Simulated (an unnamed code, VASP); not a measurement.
# LaB6: VASP beside the unnamed code, part 2 of 3

Wanted: the spread between two codes on one cell, functional and k mesh. The cell is taken from a series of runs on this material, whose earlier steps may have relaxed, scaled, displaced or heated it; both programs get it as it stands.

VASP 6.6.1 and the unnamed code.

So far: The structure; the unnamed code: zone-centre phonons, LDA.

## 3. VASP: zone-centre phonons, LDA

Level of this step: LDA; plane waves and PAW (La, B) (VASP).

The same cell, functional (in two slightly different forms), mesh and smearing now go to VASP, with its own data sets.

Lines of VASP's logs that name or quote its potential files are left out.

Contents of INCAR:

```
SYSTEM = LaB6
PREC = Accurate
ENCUT = 500
EDIFF = 1E-08
NELM = 200
ISMEAR = 0
SIGMA = 0.1
LREAL = .FALSE.
ALGO = Normal
GGA = PW92
NBANDS = 21
LASPH = .TRUE.
LORBIT = 11
LWAVE = .FALSE.
LCHARG = .FALSE.
ISIF = 2
IBRION = 8
GGA_COMPAT = .FALSE.
LMAXMIX = 6
KPAR = 2
```

Contents of POSCAR:

```
LaB6
1.0
    4.0997705300      0.0000000000      0.0000000000
    0.0000000000      4.0997705300      0.0000000000
    0.0000000000      0.0000000000      4.0997705300
La B
1 6
Direct
    0.0000000000      0.0000000000      0.0000000000
    0.2003596066      0.5000000000      0.5000000000
    0.5000000000      0.2003596066      0.5000000000
    0.7996403934      0.5000000000      0.5000000000
    0.5000000000      0.7996403934      0.5000000000
    0.5000000000      0.5000000000      0.2003596066
    0.5000000000      0.5000000000      0.7996403934
```

Contents of KPOINTS:

```
Automatic mesh
0
Gamma
6 6 6
0 0 0
```

PAW data sets: La and B (LDA family, release 64).

Launch:

```
$ mpirun -np 2 vasp_std
```

What it wrote:

```text
[banner, memory and clock lines left out]
running    2 mpi-ranks, on    1 nodes
 distrk:  each k-point on    1 cores,    2 groups
 distr:  one band on    1 cores,    1 groups

 POSCAR found type information on POSCAR LaB
 POSCAR found :  2 types and       7 ions
|                                                                             |
|               ----> ADVICE to this user running VASP <----                  |
|                                                                             |
|     You enforced a specific xc type in the INCAR file but a different       |
|     [... a line on the potential file left out ...]
|     I HOPE YOU KNOW WHAT YOU ARE DOING!                                     |
|                                                                             |

 LDA part: xc-table for (Slater(with rela. corr.)+PW92), standard interpolation
 POSCAR, INCAR and KPOINTS ok, starting setup
 FFT: planning ... GRIDC
 FFT: planning ... GRID_SOFT
 FFT: planning ... GRID
 WAVECAR not read
 entering main loop
       N       E                     dE             d eps       ncg     rms          rms(c)
DAV:   1     0.207681435724E+03    0.20768E+03   -0.11070E+04   880   0.175E+03
DAV:   2    -0.253179992543E+02   -0.23300E+03   -0.20560E+03  1028   0.296E+02
DAV:   3    -0.584632666317E+02   -0.33145E+02   -0.30718E+02  1244   0.149E+02
DAV:   4    -0.597058541944E+02   -0.12426E+01   -0.12352E+01  1496   0.252E+01
DAV:   5    -0.597530972573E+02   -0.47243E-01   -0.47179E-01  1345   0.398E+00    0.914E+00
DAV:   6    -0.547844135686E+02    0.49687E+01   -0.12489E+01  1259   0.197E+01    0.430E+00
DAV:   7    -0.544599173422E+02    0.32450E+00   -0.53283E+00  1440   0.119E+01    0.179E+00
DAV:   8    -0.546097525003E+02   -0.14984E+00   -0.27476E+00  1441   0.160E+01    0.165E+00
DAV:   9    -0.544346303597E+02    0.17512E+00   -0.41690E-01  1414   0.514E+00    0.834E-01
DAV:  10    -0.544015295654E+02    0.33101E-01   -0.26824E-01  1462   0.425E+00    0.141E-01
DAV:  11    -0.544030646361E+02   -0.15351E-02   -0.15353E-02  1214   0.753E-01    0.143E-01
DAV:  12    -0.544025351432E+02    0.52949E-03   -0.25093E-03  1539   0.456E-01    0.759E-02
DAV:  13    -0.544023058890E+02    0.22925E-03   -0.89778E-04  1459   0.266E-01    0.270E-02
DAV:  14    -0.544023017570E+02    0.41320E-05   -0.21118E-04  1424   0.108E-01    0.135E-02
DAV:  15    -0.544022997444E+02    0.20126E-05   -0.17318E-05  1474   0.284E-02    0.623E-03
DAV:  16    -0.544022993719E+02    0.37242E-06   -0.12413E-06  1427   0.948E-03    0.431E-03
DAV:  17    -0.544022990953E+02    0.27664E-06   -0.46516E-07  1462   0.664E-03    0.296E-03
DAV:  18    -0.544022989661E+02    0.12926E-06   -0.63176E-07  1443   0.700E-03    0.512E-04
DAV:  19    -0.544022989662E+02   -0.12164E-09   -0.33471E-08  1289   0.125E-03
   1 F= -.54402299E+02 E0= -.54399280E+02  d E =-.603727E-02
 Linear response reoptimize wavefunctions to high precision
DAV:   1    -0.544022989666E+02   -0.38972E-09   -0.13373E-08  1526   0.740E-04
DAV:   2    -0.544022989667E+02   -0.13188E-09   -0.61152E-10   628   0.173E-04
DAV:   3    -0.544022989667E+02    0.24102E-10   -0.74935E-11   615   0.745E-05
 Linear response DOF=           3
 Linear response progress:
  Degree of freedom:   1/  3
       N       E                     dE             d eps       ncg     rms          rms(c)
RMM:   1    -0.276927572391E+00   -0.27693E+00   -0.62663E-01  2642   0.225E+01
RMM:   2    -0.257380322151E+00    0.19547E-01   -0.89397E-02  2705   0.250E+00    0.825E-02
RMM:   3    -0.260445010721E+00   -0.30647E-02   -0.32602E-02  3390   0.105E+00    0.631E-02
RMM:   4    -0.261616826634E+00   -0.11718E-02   -0.96758E-03  3721   0.431E-01    0.669E-02
RMM:   5    -0.262770187564E+00   -0.11534E-02   -0.26378E-03  3615   0.227E-01    0.340E-02
RMM:   6    -0.263252435888E+00   -0.48225E-03   -0.96481E-04  3998   0.107E-01    0.164E-02
RMM:   7    -0.263289578217E+00   -0.37142E-04   -0.43428E-04  3680   0.651E-02    0.145E-02
RMM:   8    -0.263483314844E+00   -0.19374E-03   -0.10494E-04  3710   0.393E-02    0.652E-03
RMM:   9    -0.263697242824E+00   -0.21393E-03   -0.58998E-05  3697   0.347E-02    0.295E-03
RMM:  10    -0.263648355667E+00    0.48887E-04   -0.21966E-05  3819   0.156E-02    0.149E-03
RMM:  11    -0.263647745039E+00    0.61063E-06   -0.11558E-05  4104   0.762E-03    0.220E-03
RMM:  12    -0.263637801140E+00    0.99439E-05   -0.92067E-06  3916   0.480E-03    0.354E-03
RMM:  13    -0.263637809682E+00   -0.85425E-08   -0.62509E-06  4032   0.300E-03    0.380E-03
RMM:  14    -0.263631567459E+00    0.62422E-05   -0.68851E-06  3563   0.267E-03    0.377E-03
RMM:  15    -0.263634507749E+00   -0.29403E-05   -0.49681E-06  3774   0.201E-03    0.347E-03
 first order change of Fermi-energy  -0.51519E-04
 force on displaced ion       1 direction 1 :  -5.850  -0.000  -0.000
 Linear response progress:
  Degree of freedom:   2/  3
       N       E                     dE             d eps       ncg     rms          rms(c)
RMM:   1    -0.618616514465E-01   -0.61862E-01   -0.67606E-03  3698   0.157E+00
RMM:   2    -0.527151690276E-01    0.91465E-02   -0.89030E-03  3066   0.588E-01    0.207E-01
RMM:   3    -0.519224026771E-01    0.79277E-03   -0.32679E-03  2681   0.329E-01    0.101E-01
RMM:   4    -0.524372401999E-01   -0.51484E-03   -0.18030E-03  3105   0.223E-01    0.314E-02
RMM:   5    -0.524657458243E-01   -0.28506E-04   -0.30388E-04  2763   0.984E-02    0.159E-02
RMM:   6    -0.526127413257E-01   -0.14700E-03   -0.90477E-05  3369   0.402E-02    0.324E-03
RMM:   7    -0.525904962597E-01    0.22245E-04   -0.21108E-05  3540   0.179E-02    0.272E-03
RMM:   8    -0.526008559346E-01   -0.10360E-04   -0.54742E-06  3826   0.905E-03    0.667E-04
RMM:   9    -0.526026943771E-01   -0.18384E-05   -0.18437E-06  4196   0.400E-03    0.400E-04
RMM:  10    -0.526059753655E-01   -0.32810E-05    0.19080E-06  3974   0.248E-03    0.309E-04
RMM:  11    -0.526056157667E-01    0.35960E-06    0.26166E-07  3885   0.167E-03    0.894E-05
RMM:  12    -0.526059986707E-01   -0.38290E-06    0.35526E-09  4201   0.906E-04    0.487E-05
RMM:  13    -0.526059860740E-01    0.12597E-07    0.39132E-07  4083   0.634E-04    0.286E-05
RMM:  14    -0.526061314010E-01   -0.14533E-06    0.40863E-08  4095   0.511E-04    0.170E-05
RMM:  15    -0.526061322191E-01   -0.81814E-09   -0.55687E-08  4041   0.425E-04    0.641E-06
 first order change of Fermi-energy   0.29479E+00
 force on displaced ion       2 direction 1 : -38.445  -0.000   0.000
 Linear response progress:
  Degree of freedom:   3/  3
       N       E                     dE             d eps       ncg     rms          rms(c)
RMM:   1    -0.509013191178E-01   -0.50901E-01    0.13340E-02  8512   0.119E+00
RMM:   2    -0.463833653170E-01    0.45180E-02   -0.36885E-03  5668   0.535E-01    0.151E-01
RMM:   3    -0.462725372105E-01    0.11083E-03   -0.17596E-03  6653   0.241E-01    0.766E-02
RMM:   4    -0.466860814973E-01   -0.41354E-03   -0.11030E-03  6788   0.188E-01    0.173E-02
RMM:   5    -0.466582297099E-01    0.27852E-04   -0.16408E-04  7173   0.746E-02    0.925E-03
RMM:   6    -0.467337098504E-01   -0.75480E-04   -0.47239E-05  7508   0.341E-02    0.287E-03
RMM:   7    -0.467036743768E-01    0.30035E-04   -0.13559E-05  8174   0.132E-02    0.163E-03
RMM:   8    -0.467161094965E-01   -0.12435E-04   -0.40233E-06  8348   0.665E-03    0.534E-04
RMM:   9    -0.467169370372E-01   -0.82754E-06   -0.15023E-06  8537   0.358E-03    0.246E-04
RMM:  10    -0.467178512541E-01   -0.91422E-06   -0.32776E-07  8622   0.186E-03    0.111E-04
RMM:  11    -0.467172341571E-01    0.61710E-06    0.45070E-09  8552   0.112E-03    0.781E-05
RMM:  12    -0.467174548690E-01   -0.22071E-06   -0.19565E-07  8503   0.725E-04    0.192E-05
RMM:  13    -0.467175098738E-01   -0.55005E-07   -0.16922E-07  8613   0.487E-04    0.950E-06
RMM:  14    -0.467174674220E-01    0.42452E-07   -0.10900E-07  8296   0.382E-04    0.362E-06
RMM:  15    -0.467174588291E-01    0.85929E-08   -0.10154E-07  8541   0.310E-04    0.442E-06
RMM:  16    -0.467174584822E-01    0.34699E-09   -0.65870E-08  8139   0.284E-04    0.569E-06
 first order change of Fermi-energy   0.10816E-04
 force on displaced ion       2 direction 2 :  -0.003 -14.067   0.000
 Linear response finished
```

(Continued in part 3 of 3.)

[Lines on the potential files, build, host, timing and source positions are cut from VASP's logs without a mark.]

[Logs are printed without paths, hosts, clocks, repeated set-up lines and the standing remarks that a program may print on its own settings, such as how far it seeks lower states.]

[Hosts, paths, dates, database ids (printed as entryN), source tags and the programs' standing remarks are cut or masked in the printed files.]

[VASP runs that did not converge can be left out without a line of their own.]
